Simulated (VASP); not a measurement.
Wanted: the native input for a VASP 6.6.1 run.

```
Task                   : relaxation of volume and atoms at fixed shape
Functional             : PBEsol
Potentials or basis    : VASP PAW PBE potentials, release 64 (Hf_pv, Ru_pv)
Cutoff                 : 600 eV
k mesh                 : 5 × 5 × 5
Occupations            : fermi-dirac, width 0.05 eV
Spin                   : no spin polarisation
Dipole correction      : no
Further INCAR settings : ALGO = Normal; EDIFF = 1e-06; IBRION = 2; EDIFFG = -0.01; NSW = 80; ISIF = 8
```

The structure of HfRu lies in POSCAR:

```
HfRu
1.0
    3.2330000000      0.0000000000      0.0000000000
    0.0000000000      3.2330000000      0.0000000000
    0.0000000000      0.0000000000      3.2330000000
Hf Ru
1 1
Direct
    0.0000000000      0.0000000000      0.0000000000
    0.5000000000      0.5000000000      0.5000000000
```

One way to write it, as run:

INCAR

```
SYSTEM = HfRu
PREC = Accurate
ENCUT = 600
EDIFF = 1E-6
ISMEAR = -1
SIGMA = 0.05
LREAL = .FALSE.
LASPH = .TRUE.
NELM = 60
ALGO = Normal
ISIF = 8
LWAVE = .FALSE.
LCHARG = .FALSE.
GGA = PS
IBRION = 2
NSW = 80
EDIFFG = -0.01
```

KPOINTS

```
regular mesh
0
G
  5 5 5
  0 0 0
```

Potentials or basis: VASP PAW PBE potentials, release 64 (Hf_pv, Ru_pv).

Run with:

```bash
$ cat potpaw_PBE.64/Hf_pv/POTCAR potpaw_PBE.64/Ru_pv/POTCAR > POTCAR
$ mpirun -np 1 vasp_std > vasp.out
```

Results of the run:

```json
{
 "Relaxed volume": "16.39 Å³/atom",
 "Relaxed cell": "a = 3.200 Å, b = 3.200 Å, c = 3.200 Å, α = 90.00°, β = 90.00°, γ = 90.00°",
 "Space group after relaxing (to 0.1 Å)": "Pm-3m (No. 221)",
 "Energy gained by relaxing": "10.3 meV/atom",
 "Ionic steps": "4",
 "Pressure after relaxing": "0.0 GPa",
 "Band gap on the k mesh": "zero (bands 12 and 13 overlap by 0.26 eV)"
}
```

Caveat: the k points lie up to 0.39 Å⁻¹ apart in the final cell; the PAW data sets were made with another functional, which shifts forces and pressure a little; spin-orbit coupling is left out, which moves the levels of the heavy elements.

Run time: 17 s on 1 thread of Intel(R) Xeon(R) 6975P-C (Granite Rapids), with other jobs on the host, peak memory 0.16 GiB.
